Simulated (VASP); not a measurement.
# YTl (P4mm) in VASP: further runs

The runs below take YTl through single point, with r2SCAN.

Everything below comes from runs of VASP 6.6.1. Logs are shortened: lines on timing, memory, paths and dates and some standing lists are left out, and cuts for length are marked.

### 1 The cell of the first run

The structure is tetragonal, space group P4mm (No. 99). The conventional cell has a = 3.751 Å, b = 3.751 Å, c = 3.751 Å, α = 90.00°, β = 90.00°, γ = 90.00°. Within 4.2 Å of Y (site symmetry 4mm) lie 8 Tl at 3.19 to 3.31 Å and 6 Y at 3.75 Å. Within 4.2 Å of Tl (site symmetry 4mm) lie 8 Y at 3.19 to 3.31 Å and 6 Tl at 3.75 Å.

### 2 Single point, r2SCAN

File POSCAR:

```
YTl
1.0
    3.7510000000      0.0000000000      0.0000000000
    0.0000000000      3.7510000000      0.0000000000
    0.0000000000      0.0000000000      3.7510000000
Y Tl
1 1
Direct
    0.5000000000      0.5000000000      0.5000000000
    0.0266595575      0.0000000000      0.0000000000
```

File INCAR.step1:

```
ALGO = Normal
EDIFF = 1E-4
ENCUT = 520
GGA = PE
ISMEAR = 0
LASPH = T
LCHARG = F
LREAL = F
LWAVE = T
NBANDS = 19
NELM = 80
PREC = Accurate
SIGMA = 0.15
```

File INCAR.step2:

```
ALGO = Normal
EDIFF = 1E-7
ENCUT = 520
ISIF = 2
ISMEAR = 0
ISTART = 1
LASPH = T
LCHARG = F
LMIXTAU = T
LREAL = F
LWAVE = F
METAGGA = R2SCAN
NBANDS = 19
NELM = 80
PREC = Accurate
SIGMA = 0.15
```

File KPOINTS:

```
k-points
0
Gamma
  12 12 12
```

Potentials or basis: VASP PAW PBE potentials, release 64 (Y_sv, Tl_d).

Launch:

```bash
> cat potpaw_PBE.64/Y_sv/POTCAR potpaw_PBE.64/Tl_d/POTCAR > POTCAR
> cp INCAR.step1 INCAR
> mpirun -np 1 vasp_std > vasp.out
> cp INCAR.step2 INCAR
> mpirun -np 1 vasp_std > vasp.out
```

OUTCAR:

```text
EDIFF = 1E-7
   ENCUT = 520
   ISIF = 2
   ISMEAR = 0
   ISTART = 1
   LASPH = T
   LREAL = F
   METAGGA = R2SCAN
   NELM = 80
   PREC = Accurate

 ion  position               nearest neighbor table
   1  0.500  0.500  0.500-   2 3.19   2 3.19   2 3.19   2 3.19   2 3.31   2 3.31   2 3.31   2 3.31

   2  0.027  0.000  0.000-   1 3.19   1 3.19   1 3.19   1 3.19   1 3.31   1 3.31   1 3.31   1 3.31

  LATTYP: Found a simple cubic cell.
 ALAT       =     3.7510000000

  Lattice vectors:

 A1 = (   3.7510000000,   0.0000000000,   0.0000000000)
 A2 = (   0.0000000000,   3.7510000000,   0.0000000000)
 A3 = (   0.0000000000,   0.0000000000,   3.7510000000)

Analysis of symmetry for initial positions (statically):
=====================================================================
 Subroutine PRICEL returns:
 Original cell was already a primitive cell.

 Routine SETGRP: Setting up the symmetry group for a
 simple cubic supercell.

 Subroutine GETGRP returns: Found  8 space group operations
 (whereof  8 operations were pure point group operations)
 out of a pool of 48 trial point group operations.

The static configuration has the point symmetry C_4v.

Analysis of symmetry for dynamics (positions and initial velocities):
=====================================================================
 Subroutine PRICEL returns:
 Original cell was already a primitive cell.

 Routine SETGRP: Setting up the symmetry group for a
 simple cubic supercell.

 Subroutine GETGRP returns: Found  8 space group operations
 (whereof  8 operations were pure point group operations)
 out of a pool of 48 trial point group operations.

The dynamic configuration has the point symmetry C_4v.

 Subroutine INISYM returns: Found  8 space group operations
 (whereof  8 operations are pure point group operations),
 and found     1 'primitive' translations

----------------------------------------------------------------------------------------

                                     Primitive cell

  volume of cell :      52.7766

  direct lattice vectors                    reciprocal lattice vectors
     3.751000000  0.000000000  0.000000000     0.266595575  0.000000000  0.000000000
     0.000000000  3.751000000  0.000000000     0.000000000  0.266595575  0.000000000
     0.000000000  0.000000000  3.751000000     0.000000000  0.000000000  0.266595575

  length of vectors
     3.751000000  3.751000000  3.751000000     0.266595575  0.266595575  0.266595575

[... 79 lines left out ...]
   NELM   =     80;   NELMIN=  2; NELMDL=  0     # of ELM steps
   EDIFF  = 0.1E-06   stopping-criterion for ELM
   LREAL  =      F    real-space projection
   EDIFFG = 0.1E-05   stopping-criterion for IOM
   NSW    =      0    number of steps for IOM
   IBRION =     -1    ionic relax: 0-MD 1-quasi-New 2-CG
   NFREE  =      0    steps in history (QN), initial steepest desc. (CG)
   ISIF   =      2    stress and relaxation
   ISYM   =      2    0-nonsym 1-usesym 2-fastsym
   POTIM  = 0.5000    time-step for ionic-motion
   TEBEG  =    0.0;   TEEND  =   0.0 temperature during run
   PSTRESS=    0.0 pullay stress
   NELECT =      24.0000    total number of electrons
   NUPDOWN=      -1.0000    fix difference up-down
   EMIN   =  10.00;   EMAX   =-10.00  energy-range for DOS
   EFERMI =   0.00;   METHOD = LEGACY
   ISMEAR =     0;   SIGMA  =   0.15  broadening in eV -4-tet -1-fermi 0-gaus
   EFERMI_NEDOS =   21; number of points for ismear=-14 and -15
   IALGO  =     38    algorithm
   IMIX   =      4    mixing-type and parameters
     AMIX     =   0.40;   BMIX     =  1.00
     AMIX_MAG =   1.60;   BMIX_MAG =  1.00
  volume/ion in A,a.u.               =      26.39       178.08
  Fermi-wavevector in a.u.,A,eV,Ry     =   1.258920  2.379014 21.563600  1.584880
  Thomas-Fermi vector in A             =   2.392506
   LORBIT       =      0    0 simple, 1 ext, 2 COOP (PROOUT), +10 PAW based schemes
   METAGGA = R2SCAN    functional components
   LHFCALC =     F    Hartree Fock is set to
   AEXX    =    0.0000 exact exchange contribution
   IVDW    =     0    specifies the selected vdW correction
   LEPSILON=     F    determine dielectric tensor
   LRPA    =     F    only Hartree local field effects (RPA)
 non-spin polarized calculation
 Gauss-broadening in eV      SIGMA  =   0.15
  energy-cutoff  :      520.00
  volume of cell :       52.78
 maximum number of plane-waves:      1452
 NGX is ok and might be reduce to    28
   NGX = 13   NGY = 13   NGZ = 13

 number of electron      24.0000004 magnetization

 Free energy of the ion-electron system (eV)
  ---------------------------------------------------
  ext. energy  EPLUGINS =         0.00000000
  ---------------------------------------------------
  free energy    TOTEN  =       -74.40032930 eV

  energy without entropy =      -74.38589846  energy(sigma->0) =      -74.39311388

 E-fermi :   6.2119     XC(G=0): -11.2747

 val. band max:        6.2112137660   @ k =   0.3333   0.0833   0.0000
 cond. band min:       6.2140222949   @ k =   0.0000   0.3333   0.0000
 fundamental gap:      0.0028085289
 Fermi energy:         6.2119095215

 k-point     1 :       0.0000    0.0000    0.0000
  band No.  band energies     occupation
      1     -38.5413      2.00000
      2     -17.7978      2.00000
      3     -17.7978      2.00000
      4     -17.7973      2.00000
      5      -6.0951      2.00000
      6      -6.0921      2.00000
[... 505 lines left out ...]
      6      -5.8823      2.00000
[... 11 lines left out ...]
     18      13.5972      0.00000
     19      14.5417      0.00000

 [... further k-points ...]

------------------------ aborting loop because EDIFF is reached ----------------------------------------

  FORCE on cell =-STRESS in cart. coord.  units (eV):
  Direction    XX          YY          ZZ          XY          YZ          ZX
  --------------------------------------------------------------------------------------
  -------------------------------------------------------------------------------------
  Total        0.5289575      0.5689758      0.5689758      0.0000000     -0.0000000      0.0000000
  in kB       16.0579527     17.2728176     17.2728176      0.0000000     -0.0000000      0.0000000
  external PRESSURE =      16.8678627 kB  Pullay stress =       0.0000000 kB

 VOLUME and BASIS-vectors are now :
 -----------------------------------------------------------------------------
  energy-cutoff  :      520.00
  volume of cell :       52.78
      direct lattice vectors                 reciprocal lattice vectors
     3.751000000  0.000000000  0.000000000     0.266595575  0.000000000  0.000000000
     0.000000000  3.751000000  0.000000000     0.000000000  0.266595575  0.000000000
     0.000000000  0.000000000  3.751000000     0.000000000  0.000000000  0.266595575

 POSITION                                       TOTAL-FORCE (eV/Angst)
 -----------------------------------------------------------------------------------
      1.87550      1.87550      1.87550         0.249598     -0.000000      0.000000
      0.10000      0.00000      0.00000        -0.249598      0.000000     -0.000000
 -----------------------------------------------------------------------------------
    total drift:                                0.000010      0.000000      0.000000

  FREE ENERGIE OF THE ION-ELECTRON SYSTEM (eV)
  ---------------------------------------------------
  free  energy   TOTEN  =       -74.4003292953 eV

  energy  without entropy=      -74.3858984634  energy(sigma->0) =      -74.39311388
```

OUTCAR.step1:

```text
EDIFF = 1E-4
   ENCUT = 520
   GGA = PE
   ISMEAR = 0
   LASPH = T
[... 750 lines left out ...]
 -----------------------------------------------------------------------------------
      1.87550      1.87550      1.87550         0.252606      0.000000      0.000000
      0.10000      0.00000      0.00000        -0.252606      0.000000     -0.000000
 -----------------------------------------------------------------------------------
    total drift:                               -0.000476      0.000000      0.000000

  FREE ENERGIE OF THE ION-ELECTRON SYSTEM (eV)
  ---------------------------------------------------
  free  energy   TOTEN  =        -9.3921912887 eV

  energy  without entropy=       -9.3758194281  energy(sigma->0) =       -9.38400536
```

Wall time 15 min (1 thread of Intel Xeon 8259CL, shared host); peak memory 0.36 GiB.

What came out:

```
Free energy            : -74.4003 eV
Pressure               : 1.7 GPa
Largest force          : 0.250 eV/Å
Band gap on the k mesh : zero (bands 12 and 13 overlap by 2.92 eV)
```

Forces on the atoms (eV/Å):
```
Y    0.250  0.000  0.000
Tl  -0.250  0.000  0.000
```

Caveat: the cell differs from its parent crystal (all Tl atoms moved -0.100 Å, as atom 2 towards its neighbour atom 2 (Tl) at 3.751 Å); the PAW data sets were made with another functional, which shifts forces and pressure a little; spin-orbit coupling is left out, which moves the levels of the heavy elements.

### 3 Single point, r2SCAN

Changes to POSCAR since step 2:

```diff
@@ -9,2 +9,2 @@
     0.5000000000      0.5000000000      0.5000000000
-    0.0266595575      0.0000000000      0.0000000000
+   -0.0199946681      0.0000000000      0.0000000000
```

File INCAR.step1:

```
PREC     = Accurate       # precision mode
ENCUT    = 520            # plane-wave cutoff, eV
ISMEAR   = 0              # smearing method
SIGMA    = 0.15           # smearing width, eV
LREAL    = False          # projectors in reciprocal space
LASPH    = True           # aspherical terms in the spheres
NELM     = 80             # most SCF steps
NBANDS   = 19             # bands
GGA      = PE             # functional
ALGO     = Normal         # electronic algorithm
EDIFF    = 1E-4           # SCF threshold, eV
LWAVE    = True           # write WAVECAR
LCHARG   = False          # write CHGCAR
```

File INCAR.step2:

```
PREC     = Accurate       # precision mode
ENCUT    = 520            # plane-wave cutoff, eV
EDIFF    = 1E-7           # SCF threshold, eV
ISMEAR   = 0              # smearing method
SIGMA    = 0.15           # smearing width, eV
LREAL    = False          # projectors in reciprocal space
LASPH    = True           # aspherical terms in the spheres
NELM     = 80             # most SCF steps
ALGO     = Normal         # electronic algorithm
ISIF     = 2              # what is computed and relaxed
LWAVE    = False          # write WAVECAR
LCHARG   = False          # write CHGCAR
METAGGA  = R2SCAN         # meta-GGA
LMIXTAU  = True         
NBANDS   = 19             # bands
ISTART   = 1
```

File KPOINTS:

```
Automatic mesh
0
Gamma
  12 12 12
```

Potentials or basis: VASP PAW PBE potentials, release 64 (Y_sv, Tl_d).

Launch:

```bash
> cat potpaw_PBE.64/Y_sv/POTCAR potpaw_PBE.64/Tl_d/POTCAR > POTCAR
> cp INCAR.step1 INCAR
> mpirun -np 1 vasp_std > vasp.out
> cp INCAR.step2 INCAR
> mpirun -np 1 vasp_std > vasp.out
```

OUTCAR:

```text
PREC = Accurate
   ENCUT = 520
   EDIFF = 1E-7
   ISMEAR = 0
   LREAL = False
   LASPH = True
   NELM = 80
   ISIF = 2
   METAGGA = R2SCAN
   ISTART = 1

 ion  position               nearest neighbor table
   1  0.500  0.500  0.500-   2 3.21   2 3.21   2 3.21   2 3.21   2 3.29   2 3.29   2 3.29   2 3.29

   2  0.980  0.000  0.000-   1 3.21   1 3.21   1 3.21   1 3.21   1 3.29   1 3.29   1 3.29   1 3.29

  LATTYP: Found a simple cubic cell.
 ALAT       =     3.7510000000

  Lattice vectors:

[... 716 lines left out ...]
------------------------ aborting loop because EDIFF is reached ----------------------------------------

  FORCE on cell =-STRESS in cart. coord.  units (eV):
  Direction    XX          YY          ZZ          XY          YZ          ZX
  --------------------------------------------------------------------------------------
  -------------------------------------------------------------------------------------
  Total        0.5209775      0.5434835      0.5434835      0.0000000     -0.0000000      0.0000000
  in kB       15.8156986     16.4989283     16.4989283      0.0000000     -0.0000000      0.0000000
  external PRESSURE =      16.2711850 kB  Pullay stress =       0.0000000 kB

 VOLUME and BASIS-vectors are now :
 -----------------------------------------------------------------------------
  energy-cutoff  :      520.00
  volume of cell :       52.78
      direct lattice vectors                 reciprocal lattice vectors
     3.751000000  0.000000000  0.000000000     0.266595575  0.000000000  0.000000000
     0.000000000  3.751000000  0.000000000     0.000000000  0.266595575  0.000000000
     0.000000000  0.000000000  3.751000000     0.000000000  0.000000000  0.266595575

 POSITION                                       TOTAL-FORCE (eV/Angst)
 -----------------------------------------------------------------------------------
      1.87550      1.87550      1.87550        -0.186263     -0.000000      0.000000
      3.67600      0.00000      0.00000         0.186263      0.000000     -0.000000
 -----------------------------------------------------------------------------------
    total drift:                                0.000296      0.000000     -0.000001

  FREE ENERGIE OF THE ION-ELECTRON SYSTEM (eV)
  ---------------------------------------------------
  free  energy   TOTEN  =       -74.4057785319 eV

  energy  without entropy=      -74.3911808382  energy(sigma->0) =      -74.39847969
```

OUTCAR.step1:

```text
PREC = Accurate
   ENCUT = 520
   ISMEAR = 0
   LREAL = False
   LASPH = True
[... 751 lines left out ...]
      1.87550      1.87550      1.87550        -0.188473      0.000000      0.000000
      3.67600      0.00000      0.00000         0.188473      0.000000     -0.000000
 -----------------------------------------------------------------------------------
    total drift:                                0.000644      0.000000     -0.000001

  FREE ENERGIE OF THE ION-ELECTRON SYSTEM (eV)
  ---------------------------------------------------
  free  energy   TOTEN  =        -9.3977051139 eV

  energy  without entropy=       -9.3811347062  energy(sigma->0) =       -9.38941991
```

OSZICAR.step1:

```text
N       E                     dE             d eps       ncg     rms          rms(c)
DAV:   1     0.108483647314E+03    0.10848E+03   -0.12643E+04  7600   0.120E+03
DAV:   2    -0.461653311066E+01   -0.11310E+03   -0.11117E+03  8448   0.277E+02
DAV:   3    -0.973703377804E+01   -0.51205E+01   -0.50623E+01 12446   0.397E+01
DAV:   4    -0.986854322147E+01   -0.13151E+00   -0.13091E+00  8924   0.515E+00
DAV:   5    -0.987065932171E+01   -0.21161E-02   -0.21158E-02  8826   0.577E-01    0.252E+01
DAV:   6    -0.947073183127E+01    0.39993E+00   -0.47606E-01  8083   0.422E+00    0.161E+01
DAV:   7    -0.941566997473E+01    0.55062E-01   -0.61240E-01  8973   0.471E+00    0.232E+00
DAV:   8    -0.940054508784E+01    0.15125E-01   -0.15052E-01  8060   0.220E+00    0.765E-01
DAV:   9    -0.939794521101E+01    0.25999E-02   -0.16470E-02  8030   0.651E-01    0.227E-01
DAV:  10    -0.939771157437E+01    0.23364E-03   -0.74818E-04  8436   0.171E-01    0.177E-01
DAV:  11    -0.939770511393E+01    0.64604E-05   -0.35061E-04  8112   0.112E-01
   1 F= -.93977051E+01 E0= -.93894199E+01  d E =-.165704E-01
```

Wall time 15 min (1 thread of Intel Xeon 8259CL, shared host); peak memory 0.36 GiB.

Results:

| Quantity | Value |
| --- | --- |
| Free energy | -74.4058 eV |
| Pressure | 1.6 GPa |
| Largest force | 0.186 eV/Å |
| Band gap on the k mesh | zero (bands 12 and 13 overlap by 2.94 eV) |

Forces in eV/Å, atoms in the order of the input:
```
Y   -0.186  0.000  0.000
Tl   0.186  0.000  0.000
```

Levels at points of the mesh, in eV from the Fermi level:
```
           k point  band 8  band 9  band 10  band 11  band 12  band 13  band 14  band 15  band 16  band 17
(0.00, 0.00, 0.00)  -12.03  -12.03    -9.61    -0.13    -0.11     3.11     3.11     3.16     3.75     3.76
(0.50, 0.00, 0.00)  -12.01  -12.00    -7.38    -4.41     0.06     0.66     0.66     3.64     4.73     7.50
(0.00, 0.50, 0.00)  -12.01  -12.00    -7.38    -4.41     0.06     0.66     0.67     3.64     4.72     7.47
(0.50, 0.50, 0.00)  -12.15  -11.79    -6.75    -1.77    -1.77     0.00     2.54     2.56     4.44     4.79
(0.00, 0.50, 0.50)  -12.15  -11.79    -6.76    -1.76    -1.76    -0.01     2.55     2.55     4.42     4.79
(0.50, 0.50, 0.50)  -11.78  -11.78    -4.58    -2.75    -2.75    -2.73     4.39     4.39     4.40     4.91
```

Caveat: the cell differs from its parent crystal (all Tl atoms moved +0.075 Å, as atom 2 towards its neighbour atom 2 (Tl) at 3.751 Å); the PAW data sets were made with another functional, which shifts forces and pressure a little; spin-orbit coupling is left out, which moves the levels of the heavy elements.
